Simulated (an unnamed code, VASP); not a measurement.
**Cross-check of Ta2Se between VASP and the unnamed code**

Aim: how closely do two programs agree when they are given the same cell, functional and k mesh? The cell is taken from a series of runs on this material, whose earlier steps may have relaxed, scaled, displaced or heated it; both programs get it as it stands.

Method: plane waves, with VASP 6.6.1 beside it; PBE with D4, in the unnamed code.

### Step 1. The starting structure

Symmetry: P4/nmm, No. 129, tetragonal system. The conventional cell has a = 3.375 Å, b = 3.375 Å, c = 9.832 Å, α = 90.00°, β = 90.00°, γ = 90.00°. Nearest to Ta lie 4 Se at 2.67 Å and 4 Ta at 2.90 Å. Nearest to Ta lie 8 Ta at 2.83 to 2.90 Å and 1 Se at 2.84 Å. Nearest to Se lie 5 Ta at 2.67 to 2.84 Å. Farther neighbours and most contacts between anions are not listed.

As a file:

```cif
data_structure
_symmetry_space_group_name_H-M 'P4/nmm:1'
_symmetry_Int_Tables_number 129
_cell_length_a 3.3750
_cell_length_b 3.3750
_cell_length_c 9.8320
_cell_angle_alpha 90.000
_cell_angle_beta 90.000
_cell_angle_gamma 90.000
_cell_volume 111.99
loop_
_atom_site_label
_atom_site_type_symbol
_atom_site_symmetry_multiplicity
_atom_site_Wyckoff_symbol
_atom_site_fract_x
_atom_site_fract_y
_atom_site_fract_z
_atom_site_occupancy
Ta1 Ta 2 c 0.50000 0.00000 0.75530 1
Ta2 Ta 2 c 0.50000 0.00000 0.07760 1
Se1 Se 2 c 0.50000 0.00000 0.36650 1
```

### Step 2. VASP: relaxation of cell and atoms, PBE with D4

The relaxed volume is the usual yardstick between codes: in a stiff, nearly cubic crystal its relative difference is about their pressure difference at one cell divided by the bulk modulus.

Lines of VASP's logs that name or quote its potential files are left out.

Contents of INCAR:

```
SYSTEM = Ta2Se
PREC = Accurate
ENCUT = 500
EDIFF = 1E-07
NELM = 120
ISMEAR = 0
SIGMA = 0.1
LREAL = .FALSE.
ALGO = Normal
GGA = PE
IVDW = 13
NBANDS = 34
LASPH = .TRUE.
LORBIT = 11
LWAVE = .FALSE.
LCHARG = .FALSE.
ISIF = 3
IBRION = 2
NSW = 80
EDIFFG = -0.005
GGA_COMPAT = .FALSE.
NELMIN = 4
KPAR = 2
```

Contents of POSCAR:

```
Ta2Se
1.0
    3.3750000000      0.0000000000      0.0000000000
    0.0000000000      3.3750000000      0.0000000000
    0.0000000000      0.0000000000      9.8320000000
Ta Se
4 2
Direct
    0.5000000000      0.0000000000      0.7553000407
    0.0000000000      0.5000000000      0.2446999593
    0.5000000000      0.0000000000      0.0775999797
    0.0000000000      0.5000000000      0.9224000203
    0.5000000000      0.0000000000      0.3665000000
    0.0000000000      0.5000000000      0.6335000000
```

Contents of KPOINTS:

```
Automatic mesh
0
Gamma
10 10 4
0 0 0
```

PAW data sets: Ta_pv and Se (PBE family, release 64).

The run is started by

```sh
$ mpirun -np 2 vasp_std
```

Numbers of over 12 decimals in the logs are rounded to 6 here.

Output:

```text
[banner, memory and clock lines left out]
running    2 mpi-ranks, on    1 nodes
 distrk:  each k-point on    1 cores,    2 groups
 distr:  one band on    1 cores,    1 groups

 POSCAR found type information on POSCAR TaSe
 POSCAR found :  2 types and       6 ions
 LDA part: xc-table for (Slater+PW92), standard interpolation
 POSCAR, INCAR and KPOINTS ok, starting setup
 FFT: planning ... GRIDC
 FFT: planning ... GRID_SOFT
 FFT: planning ... GRID
 WAVECAR not read
 entering main loop
       N       E                     dE             d eps       ncg     rms          rms(c)
DAV:   1     0.508845388503E+03    0.50885E+03   -0.30069E+04  4292   0.159E+03
DAV:   2    -0.338625617056E+02   -0.54271E+03   -0.53429E+03  4892   0.446E+02
DAV:   3    -0.601298057934E+02   -0.26267E+02   -0.25911E+02  5566   0.839E+01
DAV:   4    -0.607246034384E+02   -0.59480E+00   -0.58870E+00  5392   0.121E+01
DAV:   5    -0.607412761341E+02   -0.16673E-01   -0.16602E-01  5942   0.160E+00    0.290E+01
DAV:   6    -0.580425711088E+02    0.26987E+01   -0.26719E+01  5692   0.303E+01    0.142E+01
DAV:   7    -0.576457241374E+02    0.39685E+00   -0.18521E+01  5780   0.159E+01    0.813E+00
DAV:   8    -0.568584725979E+02    0.78725E+00   -0.51378E+00  5652   0.135E+01    0.980E-01
DAV:   9    -0.568746681663E+02   -0.16196E-01   -0.25550E-01  5162   0.292E+00    0.492E-01
DAV:  10    -0.568749001485E+02   -0.23198E-03   -0.11095E-02  5784   0.540E-01    0.204E-01
DAV:  11    -0.568746211010E+02    0.27905E-03   -0.17882E-03  5828   0.223E-01    0.899E-02
DAV:  12    -0.568746335990E+02   -0.12498E-04   -0.22475E-04  5206   0.889E-02    0.324E-02
DAV:  13    -0.568746328023E+02    0.79677E-06   -0.14678E-05  5478   0.216E-02    0.192E-02
DAV:  14    -0.568746316667E+02    0.11356E-05   -0.29568E-06  5542   0.987E-03    0.490E-03
DAV:  15    -0.568746312456E+02    0.42106E-06   -0.20468E-07  3814   0.317E-03    0.227E-03
DAV:  16    -0.568746312542E+02   -0.85656E-08   -0.20718E-07  3464   0.256E-03
   1 F= -.59059482E+02 E0= -.59049851E+02  d E =-.590595E+02
[...]
2 F= -.59061590E+02 E0= -.59051892E+02  d E =-.210818E-02
[...]
3 F= -.59061718E+02 E0= -.59052030E+02  d E =-.223594E-02
[...]
4 F= -.59061846E+02 E0= -.59052143E+02  d E =-.128401E-03
[...]
5 F= -.59062385E+02 E0= -.59052687E+02  d E =-.667064E-03
[...]
6 F= -.59062385E+02 E0= -.59052688E+02  d E =-.667204E-03
 curvature:  -0.37 expect dE=-0.297E-04 dE for cont linesearch -0.999E-08
 trial: gam= 0.03232 g(F)=  0.761E-04 g(S)=  0.510E-05 ort =-0.102E-04 (trialstep = 0.868E+00)
 search vector abs. value=  0.846E-04
 bond charge predicted
       N       E                     dE             d eps       ncg     rms          rms(c)
DAV:   1    -0.568784243012E+02   -0.23414E-03   -0.12453E-02  4292   0.734E-01    0.245E-02
DAV:   2    -0.568785039031E+02   -0.79602E-04   -0.95572E-04  5182   0.198E-01    0.108E-02
DAV:   3    -0.568785025937E+02    0.13093E-05   -0.26778E-05  5752   0.296E-02    0.621E-03
DAV:   4    -0.568785018253E+02    0.76837E-06   -0.45401E-06  5486   0.119E-02    0.341E-03
DAV:   5    -0.568785015181E+02    0.30720E-06   -0.85273E-07  5318   0.516E-03    0.174E-03
DAV:   6    -0.568785013786E+02    0.13955E-06   -0.44771E-08  2728   0.167E-03    0.716E-04
DAV:   7    -0.568785013050E+02    0.73635E-07   -0.12757E-08  2458   0.736E-04
   7 F= -.59062421E+02 E0= -.59052683E+02  d E =-.365812E-04
 trial-energy change:   -0.000037  1 .order   -0.000036   -0.000070   -0.000001
 step:   0.8818(harm=  0.8829)  dis= 0.00097  next Energy=   -59.062421 (dE=-0.366E-04)
 reached required accuracy - stopping structural energy minimisation
```

From OUTCAR (step 2):

```text
ion  position               nearest neighbor table
   1  0.500  0.000  0.755-   6 2.67   6 2.67   6 2.67   6 2.67   4 2.90   4 2.90   4 2.90   4 2.90
                             3 3.17
   2  0.000  0.500  0.245-   5 2.67   5 2.67   5 2.67   5 2.67   3 2.90   3 2.90   3 2.90   3 2.90
                             4 3.17
   3  0.500  0.000  0.078-   4 2.83   4 2.83   4 2.83   4 2.83   5 2.84   2 2.90   2 2.90   2 2.90
                             2 2.90   1 3.17
   4  0.000  0.500  0.922-   3 2.83   3 2.83   3 2.83   3 2.83   6 2.84   1 2.90   1 2.90   1 2.90
                             1 2.90   2 3.17
   5  0.500  0.000  0.367-   2 2.67   2 2.67   2 2.67   2 2.67   3 2.84
   6  0.000  0.500  0.633-   1 2.67   1 2.67   1 2.67   1 2.67   4 2.84

  LATTYP: Found a simple tetragonal cell.
 ALAT       =     3.3750000000
 C/A-ratio  =     2.9131851852

 Subroutine GETGRP returns: Found 16 space group operations
 (whereof  8 operations were pure point group operations)

The static configuration has the point symmetry D_2d.
 The point group associated with its full space group is D_4h.

 Found     63 irreducible k-points:

   k-points           NKPTS =     63   k-points in BZ     NKDIM =     63   number of bands    NBANDS=     34

   dimension x,y,z NGX =    28 NGY =   28 NGZ =   72
   dimension x,y,z NGXF=    56 NGYF=   56 NGZF=  144

   ENCUT  =  500.0 eV  36.75 Ry    6.06 a.u.   6.15  6.15 17.93*2*pi/ulx,y,z

   NELECT =      56.0000    total number of electrons

 k-points in reciprocal lattice and weights: Automatic mesh
   0.00000000  0.00000000  0.00000000       0.003
   0.10000000  0.00000000  0.00000000       0.010
   0.20000000  0.00000000  0.00000000       0.010
   0.30000000  0.00000000  0.00000000       0.010
   0.40000000  0.00000000  0.00000000       0.010
   0.50000000  0.00000000  0.00000000       0.005
   0.10000000  0.10000000  0.00000000       0.010
   0.20000000  0.10000000  0.00000000       0.020
   0.30000000  0.10000000  0.00000000       0.020
[...]
0.50000000  0.40000000  0.50000000       0.010
   0.50000000  0.50000000  0.50000000       0.003

 average (electrostatic) potential at core
       1 -36.8994       2 -36.8994       3 -35.9463       4 -35.9463       5 -53.2059
       6 -53.2059

 E-fermi :   6.4571

 k-point     1 :       0.0000    0.0000    0.0000
  band No.  band energies     occupation
    ...
     22       3.2976      2.00000
     23       3.8617      2.00000
     24       3.8617      2.00000
     25       5.2432      2.00000
     26       6.3024      1.97128
     27       6.6476      0.00703
     28       6.6476      0.00703
     29       6.8299      0.00000
     30       6.8299      0.00000
     31       7.1388      0.00000
    ...

 k-point     2 :       0.1000    0.0000    0.0000
  band No.  band energies     occupation
    ...
     24       3.9747      2.00000
     25       5.4205      2.00000
     26       6.2101      1.99952
     27       6.2600      1.99468
     28       6.4991      0.55216
     29       6.5126      0.43187
     30       6.7494      0.00004
     31       7.1850      0.00000
     32       7.8557      0.00000
     33       8.0406      0.00000
    ...

 k-point     3 :       0.2000    0.0000    0.0000
  band No.  band energies     occupation
    ...
     24       4.3642      2.00000
     25       5.2732      2.00000
     26       5.4749      2.00000
     27       6.0082      2.00000
     28       6.2529      1.99611
     29       6.6140      0.02642
     30       6.9825      0.00000
     31       7.2634      0.00000
     32       7.3406      0.00000
     33       7.8066      0.00000
    ...

  DFT-D4 for vdW energy calculation

  Edisp (eV):   -2.18392

  Total      -0.00736    -0.00736     0.01761     0.00000     0.00000     0.00000
  in kB      -0.10529    -0.10529     0.25176     0.00000     0.00000     0.00000
  external pressure =        0.01 kB  Pullay stress =        0.00 kB

  energy-cutoff  :      500.00
  volume of cell :      112.05
      direct lattice vectors                 reciprocal lattice vectors
     3.376904384  0.000000000 -0.000000000     0.296129202  0.000000000 -0.000000000
     0.000000000  3.376904384  0.000000000     0.000000000  0.296129202  0.000000000
     0.000000000  0.000000000  9.826243162     0.000000000  0.000000000  0.101768294

 POSITION                                       TOTAL-FORCE (eV/Angst)
 -----------------------------------------------------------------------------------
      1.68845      0.00000      7.43059         0.000000     -0.000000      0.001120
      0.00000      1.68845      2.39566        -0.000000     -0.000000     -0.001120
      1.68845      3.37690      0.75775        -0.000000     -0.000000     -0.000766
      0.00000      1.68845      9.06849         0.000000      0.000000      0.000766
      1.68845      0.00000      3.60920        -0.000000     -0.000000     -0.000694
      3.37690      1.68845      6.21704         0.000000      0.000000      0.000694
 -----------------------------------------------------------------------------------
    total drift:                                0.000000      0.000000      0.000000

  FREE ENERGIE OF THE ION-ELECTRON SYSTEM (eV)
  ---------------------------------------------------
  free  energy   TOTEN  =       -59.0624213897 eV

  energy  without entropy=      -59.0429449122  energy(sigma->0) =      -59.05268315

 reached required accuracy - stopping structural energy minimisation

 total charge
# of ion       s       p       d       tot
------------------------------------------
    1        0.319   6.155   2.381   8.854
    2        0.319   6.155   2.381   8.854
    3        0.355   6.179   2.401   8.935
    4        0.355   6.179   2.401   8.935
    5        1.466   2.366   0.073   3.905
    6        1.466   2.366   0.073   3.905
--------------------------------------------------
tot          4.279  29.398   9.711  43.388

[... 3 further parts left out ...]
```

CONTCAR:

```
Ta2Se
   1.00000000000000
     3.3769043840035300    0.0000000000000000   -0.0000000000000000
     0.0000000000000000    3.3769043840035300    0.0000000000000000
     0.0000000000000000    0.0000000000000000    9.8262431622301456
  Ta              Se
     4     2
Direct
     0.5000000000000000    0.0000000000000000    0.7561980643328278
     0.0000000000000000    0.5000000000000000    0.2438019356671723
     0.5000000000000000    1.0000000000000000    0.0771149404856335
     0.0000000000000000    0.5000000000000000    0.9228850595143665
     0.5000000000000000    0.0000000000000000    0.3673025646197662
     1.0000000000000000    0.5000000000000000    0.6326974353802338
```

(Continued in part 2 of 2.)

[Lines on the potential files, build, host, timing and source positions are cut from VASP's logs without a mark.]

[Logs are printed without paths, hosts, clocks, repeated set-up lines and the standing remarks that a program may print on its own settings, such as how far it seeks lower states.]

[Hosts, paths, dates, database ids (printed as entryN), source tags and the programs' standing remarks are cut or masked in the printed files.]

[VASP runs that did not converge can be left out without a line of their own.]
